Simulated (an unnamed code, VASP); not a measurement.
# Cross-check of Al36Ga13N48 (start site: Ga_i (6-fold void)) between VASP and the unnamed code

Aim: how closely do two programs agree when they are given the same cell, functional and k mesh? The cell is taken from a series of runs on this material, whose earlier steps may have relaxed, scaled, displaced or heated it; both programs get it as it stands.

Main program and level: unnamed code; plane waves, with VASP 6.6.1 beside it; PBEsol.

## Step 1: The starting structure

The cell holds 97 atoms: 36 Al, 13 Ga and 48 N. Its edges and angles: a = 10.087 Å, b = 9.390 Å, c = 10.836 Å, α = 90.0°, β = 90.0°, γ = 90.0°. It derives from Al3GaN4 (Al3GaN4 (Pm)). Nearest the centre at fractional (0.404, 0.167, 0.250): Ga49 at 0.81 Å, Al21 at 2.02 Å, N53 at 2.04 Å, Al20 at 2.10 Å, N52 at 2.29 Å, N82 at 2.36 Å, Al27 at 2.37 Å, N61 at 2.37 Å.

## Step 2: unnamed code: single point, PBEsol

The unnamed code runs on its default PAW (the set named soft_2) files.

With cell and atoms fixed, the geometry can't cause a difference; cores, projectors, grids and the points listed under the comparison can.

input.yaml reads:

```yaml
crystal:
  checkpoint: "../q0_M1.relax.run"
  host: checkpoint
basis:
  ecutwfc: 420
  xc_grid: 2
hamiltonian:
  xc: pbesol
kpoints:
  mp_grid: { grid: [2, 2, 2], shift: [0.5, 0.5, 0.5] }
magnetization:
  spin_polarized: true
  initial_magnetization: 1
  spin_locking: { lock_magnetization: hard }
scf:
  occupations: { method: fermi_dirac, width: 0.01 }
  max_iter: 80
output:
  forces: true
  eigenvalues: true
  charged_corrections:
    epsilon: [4.99, 4.79, 4.8]
    static_epsilon: [9.98, 8.63, 8.67]
    defect_position: [0.404496, 0.166667, 0.25014]
  eigenstates: { localisation: true }
  populations: true
  efg: {}
checkpoint:
  read: "../q0_M1.relax.run"
  write: "../q0_M1.point.run"
  compress: false
  write_wavefunctions: false
  write_every: 100000
```

Command:

```sh
> dft run input.yaml --threads 4 --pin off --max-ram 14131MiB --backend cpu --events-out ev --progress --plain --runs-dir out
```

Numbers of over 12 decimals in the logs are rounded to 6 here.

The log of the run:

```text
crystal.checkpoint: the structure is that of <dir>, a `relax` run, at its step 27: its result, under pbesol at a charge of 0 e; 97 atoms read, 0 with a starting moment; crystal.structure_sha256 for this input is
Engine: dft, aarch64-unknown-linux-gnu
Pseudopotentials: kind: paw
Pseudopotential: Al, paw, valence charge 3, recommended cutoff 420 eV (normal), Al.paw
Pseudopotential: Ga, paw, valence charge 13, recommended cutoff 420 eV (normal), Ga.paw
Pseudopotential: N, paw, valence charge 5, recommended cutoff 420 eV (normal), N.paw
Functional definition: PBEsol
  exchange = pbesol_x
  correlation = pbesol_c
Crystal: 97 atoms, lattice volume = 1026.364 Å³
Basis set: ecut = 420 eV, 20007 PW (Γ), exchange–correlation on 144×128×150 points (8 copies of the dense FFT grid, shifted against one another)
Bands: 356, of which v1, the nominal top of the filled ones, is band 259 counted from 1 (258 counted from 0)
Symmetry: 1 space group operations
Space group: P1 (ITA 1), of the structure as read, at distance tolerance 1.0e-4 Å
Magnetic group: BNS 1.1 (UNI 1), of the structure as read, at distance tolerance 1.0e-4 Å
k-points: 4 of 8 (time reversal used)
Non-local potential: Al, projectors of the file, l = 0: 2, l = 1: 2, l = 2: 1
Non-local potential: Ga, projectors of the file, l = 0: 2, l = 1: 2, l = 2: 3, l = 3: 1
Non-local potential: N, projectors of the file, l = 0: 2, l = 1: 2, l = 2: 1
PAW form: soft (Blöchl's): semilocal exchange-correlation on the pseudo side does not see the compensation charge
PAW frozen core: Al, regenerated for the run's functional, and the local potential with it (the file was generated under x = pbe(κ = 0.804, μ = 0.219515), c = pbe(β = 0.066725))
PAW frozen core: Ga, regenerated for the run's functional, and the local potential with it (the file was generated under x = pbe(κ = 0.804, μ = 0.219515), c = pbe(β = 0.066725))
PAW frozen core: N, regenerated for the run's functional, and the local potential with it (the file was generated under x = pbe(κ = 0.804, μ = 0.219515), c = pbe(β = 0.066725))
PAW one-centre angular grid: Al, 110 points (default); XC on 64 Gauss nodes
PAW one-centre angular grid: Ga, 590 points (default); XC on 64 Gauss nodes
PAW one-centre angular grid: N, 110 points (default); XC on 64 Gauss nodes
Initial density: read from a saved state, or passed on in memory by an earlier SCF of this step, an earlier step, the calling program or the single point that the run made first
Stability of the state it starts from, as read at its close in the collinear treatment: not read negative (Ritz values of 1 − χ₀K, real part plus size of imaginary part, from 1.1 to 1.4, by its mixing steps under no symmetry); read among states of the locked total moment alone; its run was given moments
Starting moments: Σ|m| = 1 μB on 97 of 97 sites; this step starts from the density that it was given
Initial wavefunctions: pseudopotential atomic-orbital guess — the wavefunctions supplied were not used: k-point sampling differs
Functional: x = pbesol(κ = 0.804, μ = 0.123457), c = pbesol(β = 0.046)
iter 1 solved again at ethr=1.07e-7 eV; its pass at ethr=3.10e-3 eV (dr2=5.51e-4 eV) is discarded
SCF iter   1: F=—  HF=-85822.358576 eV  |F-HF|=—  |Δ(HF+E_count)|=         —  Δρ=1.18e-4 (↑1.00e-4 ↓1.18e-4)  dr2=3.81e-4  dr2_m=2.98e-5  M=1.000 μB ∫|m|=1.073 μB  β_m=0.30  ethr=1.07e-7  ⟨swp⟩=9.0  Hψ=21034  notcnv=0
preconditioner: auto → Resta (q_TF=auto, 2.434 Å⁻¹)  ε∞=4.2  [insulator: Δε(μ)=1.240 eV  Ē_g=14.697 eV  σ=0.010 eV  W_gap=1.00  n_scr=260 (ndim 8)  ℏωp=26.4 eV  f_vac=0.000  D(μ)=0.00/eV (n_scr^D=0)  ε∞_Penn≈4.2]
spin=Collinear: Resta preconditioning applied to the charge; magnetization (m = ρ↑ − ρ↓) channel mixes plain (no charge-response kernel on spin).
SCF iter   2: F=—  HF=-85822.358491 eV  |F-HF|=—  |Δ(HF+E_count)|=   8.48e-5  Δρ=7.23e-5 (↑6.57e-5 ↓7.23e-5)  dr2=1.03e-4  dr2_m=1.65e-5  M=1.000 μB ∫|m|=1.073 μB  β_m=0.46  ethr=7.37e-8  ⟨swp⟩=2.0  Hψ=2860  notcnv=0
SCF iter   3: F=—  HF=-85822.358502 eV  |F-HF|=—  |Δ(HF+E_count)|=   1.12e-5  Δρ=2.87e-5 (↑2.73e-5 ↓2.87e-5)  dr2=1.29e-5  dr2_m=3.60e-6  M=1.000 μB ∫|m|=1.073 μB  β_m=0.61  ethr=1.98e-8  ⟨swp⟩=2.0  Hψ=4012  notcnv=0
SCF iter   4: F=—  HF=-85822.358654 eV  |F-HF|=—  |Δ(HF+E_count)|=   1.51e-4  Δρ=6.04e-6 (↑6.04e-6 ↓5.25e-6)  dr2=9.21e-7  dr2_m=1.07e-7  M=1.000 μB ∫|m|=1.072 μB  β_m=0.63  ethr=2.50e-9  ⟨swp⟩=2.0  Hψ=4670  notcnv=0
SCF iter   5: F=—  HF=-85822.358654 eV  |F-HF|=—  |Δ(HF+E_count)|=   7.26e-9  Δρ=2.71e-6 (↑2.42e-6 ↓2.71e-6)  dr2=1.63e-7  dr2_m=1.97e-8  M=1.000 μB ∫|m|=1.072 μB  β_m=0.70  ethr=1.78e-10  ⟨swp⟩=2.0  Hψ=4819  notcnv=0
[...]
k-point 3 ↓: bands = [... 255 lower, 7.7606, 7.8089, 9.9378, 11.1755, 12.1276, 12.2521, 12.5401, 12.7735, ... 93 higher]
--- Löwdin populations: 97 sites ---
  site symbol       q [e]    m [muB]
     0     Al      1.9240    -0.0000
     1     Al      1.9012     0.0006
     2     Al      1.9141     0.0003
     3     Ga     12.2729    -0.0018
     4      N      5.9301    -0.0005
     5      N      5.9908     0.0006
     6      N      5.8511     0.0456
     7      N      5.8701     0.0566
     8     Al      1.9144     0.0070
     9     Al      1.9125     0.0008
    10     Al      1.9220     0.0003
    11     Ga     12.2929     0.0003
    12      N      5.9385     0.0001
    13      N      6.0007     0.0024
    14      N      5.8710     0.0005
    15      N      5.9453     0.0009
    16     Al      1.9215     0.0062
    17     Al      1.9054     0.0023
    18     Al      1.9156     0.0013
    19     Ga     12.5647     0.0194
    20      N      5.9220     0.0157
    21      N      5.9883    -0.0000
    22      N      5.8487     0.0072
    23      N      5.9182     0.0558
[...]
89     Al      1.9079     0.0003
    90     Al      1.9158     0.0007
    91     Ga     12.2766     0.0002
    92      N      5.9331     0.0004
    93      N      6.0062     0.0005
    94      N      5.8700     0.0003
    95      N      5.9379     0.0002
    96     Ga     12.8421     0.4195
  spilling = 0.005562 (of n_electrons = 517.000000)
```

It took 5.4 min on 4 threads of Arm Neoverse V1, shared host; peak memory 6.8 GiB.

Reading the cycles: dr2 is the Hartree energy of the density residual (eV), the measure of convergence; HF is the Harris–Foulkes estimate of the energy, which meets the free energy F at convergence.

## Step 3: VASP: single point, PBEsol

The same cell, functional, mesh and smearing now go to VASP, with its own data sets.

Lines of VASP's logs that name or quote its potential files are left out.

INCAR reads:

```
SYSTEM = Al36Ga13N48
PREC = Accurate
ENCUT = 520
EDIFF = 1E-06
NELM = 200
ISMEAR = -1
SIGMA = 0.01
LREAL = Auto
ALGO = Normal
GGA = PS
NBANDS = 328
ISPIN = 2
MAGMOM = 0 0 0 0 0 0 0 0 0 0 0 0 0 0 0 0 0 0 0 0 0 0 0 0 -0 0 0 0 -0 0 0 0 0 -0 0 0 -0 0 0.01 0 0 0 0 0 0 -0 -0 0 0.08 -0 0 0.04 0.05 0 0 0 0 0.01 -0 0.01 0.04 0 0 0.01 0 0 0 -0 0 0 0 0 0 0.02 0.02 0 -0 0 0 0 0 0.07 0 0.01 -0 0 0 0 0 0 0 0 0 0 0 0 0
LORBIT = 11
LWAVE = .FALSE.
LCHARG = .FALSE.
ISIF = 2
ISYM = 0
NUPDOWN = 1
LASPH = .TRUE.
GGA_COMPAT = .FALSE.
KPAR = 4
```

POSCAR reads:

```
Al36Ga13N48
1.0
   10.0869203595      0.0000000000      0.0002527838
    0.0000000000      9.3901567821      0.0000000000
   -0.0064481587      0.0000000000     10.8360190400
Al Ga N
36 13 48
Direct
    0.2459817678      0.1618114418      0.0581732115
    0.9927785250      0.1626063012      0.4252690512
    0.0045978225      0.9988877511      0.1681851048
    0.2467822317      0.1613868236      0.5981191622
[... 2 atom lines left out ...]
    0.2573390835      0.4978590852      0.0773637586
[... 1 atom line left out ...]
    0.0035127919      0.3326464932      0.1709031593
[... 3 atom lines left out ...]
    0.2521274716      0.8305559477      0.0855018325
[... 5 atom lines left out ...]
    0.7609805450      0.1625764605      0.0819691429
    0.5026918991      0.1626777069      0.4214382611
    0.5039562647      0.0054460694      0.1682797035
[... 1 atom line left out ...]
    0.4998652937      0.1673325594      0.9170601568
[... 2 atom lines left out ...]
    0.4987510408      0.4986569980      0.4177735875
    0.5337211318      0.3378597490      0.1440046417
[... 1 atom line left out ...]
    0.4992011082      0.5015401543      0.9169862085
    0.4992505015      0.3332139907      0.6674709401
[... 1 atom line left out ...]
    0.4996540440      0.8314484650      0.4182503896
    0.5032923582      0.6684008867      0.1663778253
[... 1 atom line left out ...]
    0.5024554333      0.8341663095      0.9191940812
[... 1 atom line left out ...]
    0.2461282511      0.9975741431      0.3402462963
[... 1 atom line left out ...]
    0.2192680274      0.3401607328      0.3692327999
[... 3 atom lines left out ...]
    0.7501824822      0.9976632013      0.3344576241
[... 1 atom line left out ...]
    0.7520562929      0.3335894133      0.3355083506
[... 3 atom lines left out ...]
    0.3530040361      0.2322318378      0.2443424590
    0.0539737553      0.0006347586      0.3367943019
    0.0611770089      0.1672100800      0.0825633520
    0.3121632574      0.1524649054      0.4426856404
    0.3092614525      0.0046488495      0.1619043308
[... 2 atom lines left out ...]
    0.3122292079      0.1571268412      0.9019269508
    0.3113451559      0.9916217948      0.6653634527
    0.0332594910      0.3347621069      0.3459059835
[... 1 atom line left out ...]
    0.3105477279      0.5043431740      0.4302880409
    0.3538445564      0.3293922476      0.0897954207
[... 3 atom lines left out ...]
    0.3105518544      0.3337920055      0.6646556317
[... 2 atom lines left out ...]
    0.3117499619      0.8297777355      0.4187611852
    0.3140020732      0.6626977924      0.1642061761
[... 2 atom lines left out ...]
    0.3145903064      0.8322326918      0.9237867153
[... 1 atom line left out ...]
    0.5580027495      0.9960798285      0.3358622843
    0.5772246250      0.1590984430      0.0766934071
    0.8067110636      0.1643748435      0.4234819670
    0.8172544436      0.9985236346      0.1659824314
[... 1 atom line left out ...]
    0.5612003899      0.1665893889      0.5872821881
[... 2 atom lines left out ...]
    0.5558677312      0.3351432207      0.3287208642
    0.5749666094      0.5130021835      0.0779981605
[... 1 atom line left out ...]
    0.8124985725      0.3339299449      0.1636103449
[... 5 atom lines left out ...]
    0.5618402413      0.8362159661      0.0863728799
[... 5 atom lines left out ...]
    0.8101129943      0.6668082123      0.6651549920
```

KPOINTS reads:

```
Points of the shifted mesh
8
Reciprocal
 0.2500000000  0.2500000000  0.2500000000 1
 0.2500000000  0.2500000000  0.7500000000 1
 0.2500000000  0.7500000000  0.2500000000 1
 0.2500000000  0.7500000000  0.7500000000 1
 0.7500000000  0.2500000000  0.2500000000 1
 0.7500000000  0.2500000000  0.7500000000 1
 0.7500000000  0.7500000000  0.2500000000 1
 0.7500000000  0.7500000000  0.7500000000 1
```

Potentials, in the order of the species: Al, Ga_d and N (PBE family, release 64).

Command:

```sh
> mpirun -np 8 vasp_std
```

The log of the run:

```text
[banner, memory and clock lines left out]
running    8 mpi-ranks, on    1 nodes
[...]
|                                                                             |
|           W    W    AA    RRRRR   N    N  II  N    N   GGGG   !!!           |
|           W    W   A  A   R    R  NN   N  II  NN   N  G    G  !!!           |
|           W    W  A    A  R    R  N N  N  II  N N  N  G       !!!           |
|           W WW W  AAAAAA  RRRRR   N  N N  II  N  N N  G  GGG   !            |
|           WW  WW  A    A  R   R   N   NN  II  N   NN  G    G                |
|           W    W  A    A  R    R  N    N  II  N    N   GGGG   !!!           |
|                                                                             |
|     For optimal performance we recommend to set                             |
|       NCORE = 2 up to number-of-cores-per-socket                            |
|     NCORE specifies how many cores store one orbital (NPAR=cpu/NCORE).      |
|     This setting can greatly improve the performance of VASP for DFT.       |
[...]
|                                                                             |
|     You enforced a specific xc type in the INCAR file but a different       |
|     [... a line on the potential file left out ...]
|     I HOPE YOU KNOW WHAT YOU ARE DOING!                                     |
|                                                                             |

 LDA part: xc-table for (Slater+PW92), standard interpolation
 POSCAR, INCAR and KPOINTS ok, starting setup
[...]
entering main loop
       N       E                     dE             d eps       ncg     rms          rms(c)
DAV:   1     0.758893488863E+04    0.75889E+04   -0.18667E+05 10496   0.203E+03
DAV:   2     0.146488689513E+04   -0.61240E+04   -0.57272E+04 10680   0.602E+02
DAV:   3    -0.562594346629E+03   -0.20275E+04   -0.18732E+04 14784   0.253E+02
DAV:   4    -0.806332707593E+03   -0.24374E+03   -0.24022E+03 14704   0.944E+01
[...]
DAV:  17    -0.715043846531E+03   -0.54268E-05   -0.47185E-05 13648   0.265E-02    0.645E-03
DAV:  18    -0.715043846209E+03    0.32206E-06   -0.17907E-05 11368   0.356E-02    0.452E-03
DAV:  19    -0.715043846308E+03   -0.99106E-07   -0.32250E-06  8416   0.117E-02
   1 F= -.71504385E+03 E0= -.71504385E+03  d E =-.846545E-13  mag=     1.0000
```

OUTCAR, selected parts (step 3):

```text
  FREE ENERGIE OF THE ION-ELECTRON SYSTEM (eV)
  ---------------------------------------------------
  free  energy   TOTEN  =      -715.0438463080 eV

  energy  without entropy=     -715.0438463080  energy(sigma->0) =     -715.04384631

 magnetization (x)
# of ion       s       p       d       tot
------------------------------------------
    1        0.000   0.000   0.000   0.000
    2       -0.000   0.000   0.000   0.000
    3       -0.000   0.000   0.000   0.000
    4        0.003   0.005   0.000   0.007
    5        0.000   0.000   0.000   0.000
    6       -0.000   0.000   0.000   0.000
    7        0.001   0.002   0.000   0.003
    8        0.000   0.001   0.000   0.001
    9       -0.000  -0.000   0.000  -0.000
   10        0.000   0.000   0.000   0.000
   11        0.000   0.000   0.000   0.000
   12        0.000   0.000   0.000   0.000
   13        0.004   0.005   0.000   0.009
[...]
--------------------------------------------------
tot          0.183   0.441   0.012   0.636
```

The run ends at a pressure of 3.74 GPa, with forces up to 0.040 eV/Å.

## Step 4: Comparison

Known differences besides the potentials themselves: VASP starts from the moments at which the unnamed code ended; the cutoff is 420 eV in the unnamed code and 520 eV in VASP (PREC = Accurate, projectors in real space); the unnamed code makes its cores anew for this functional, VASP keeps those of its PBE data sets; site moments are counted in spheres of each program's own size. Total energies have different zeros and are not compared.

Both answers:

```
                             quantity  unnamed  VASP  difference
total moment, fixed by the input (μB)    1.00  1.00        0.00
                  moment on Ga49 (μB)    0.08  0.28       -0.20
                   moment on N82 (μB)    0.07  0.06       +0.01
```

The largest component of a force difference here is 25 meV/Å. The two runs ended with unlike total or site moments, perhaps in different magnetic states; the other differences may follow from that, so they don't measure the programs' precision.

## Step 5: Summary of results

| Item | Value |
| --- | --- |
| difference in moment on Ga49 (single point, PBEsol) | -0.20 μB |

**Reading.** The difference in moment on Ga49 is -0.20 μB (single point, PBEsol). The runs of the single point, PBEsol pair ended with unlike moments, so it says little about numerical agreement. What causes the difference of the single point, PBEsol pair stays open here. How closely two codes agree says nothing of how well the functional describes the real material.

[Lines on the potential files, build, host, timing and source positions are cut from VASP's logs without a mark.]

[Logs are printed without paths, hosts, clocks, repeated set-up lines and the standing remarks that a program may print on its own settings, such as how far it seeks lower states.]

[Hosts, paths, dates, database ids (printed as entryN), source tags and the programs' standing remarks are cut or masked in the printed files.]

[VASP runs that did not converge can be left out without a line of their own.]
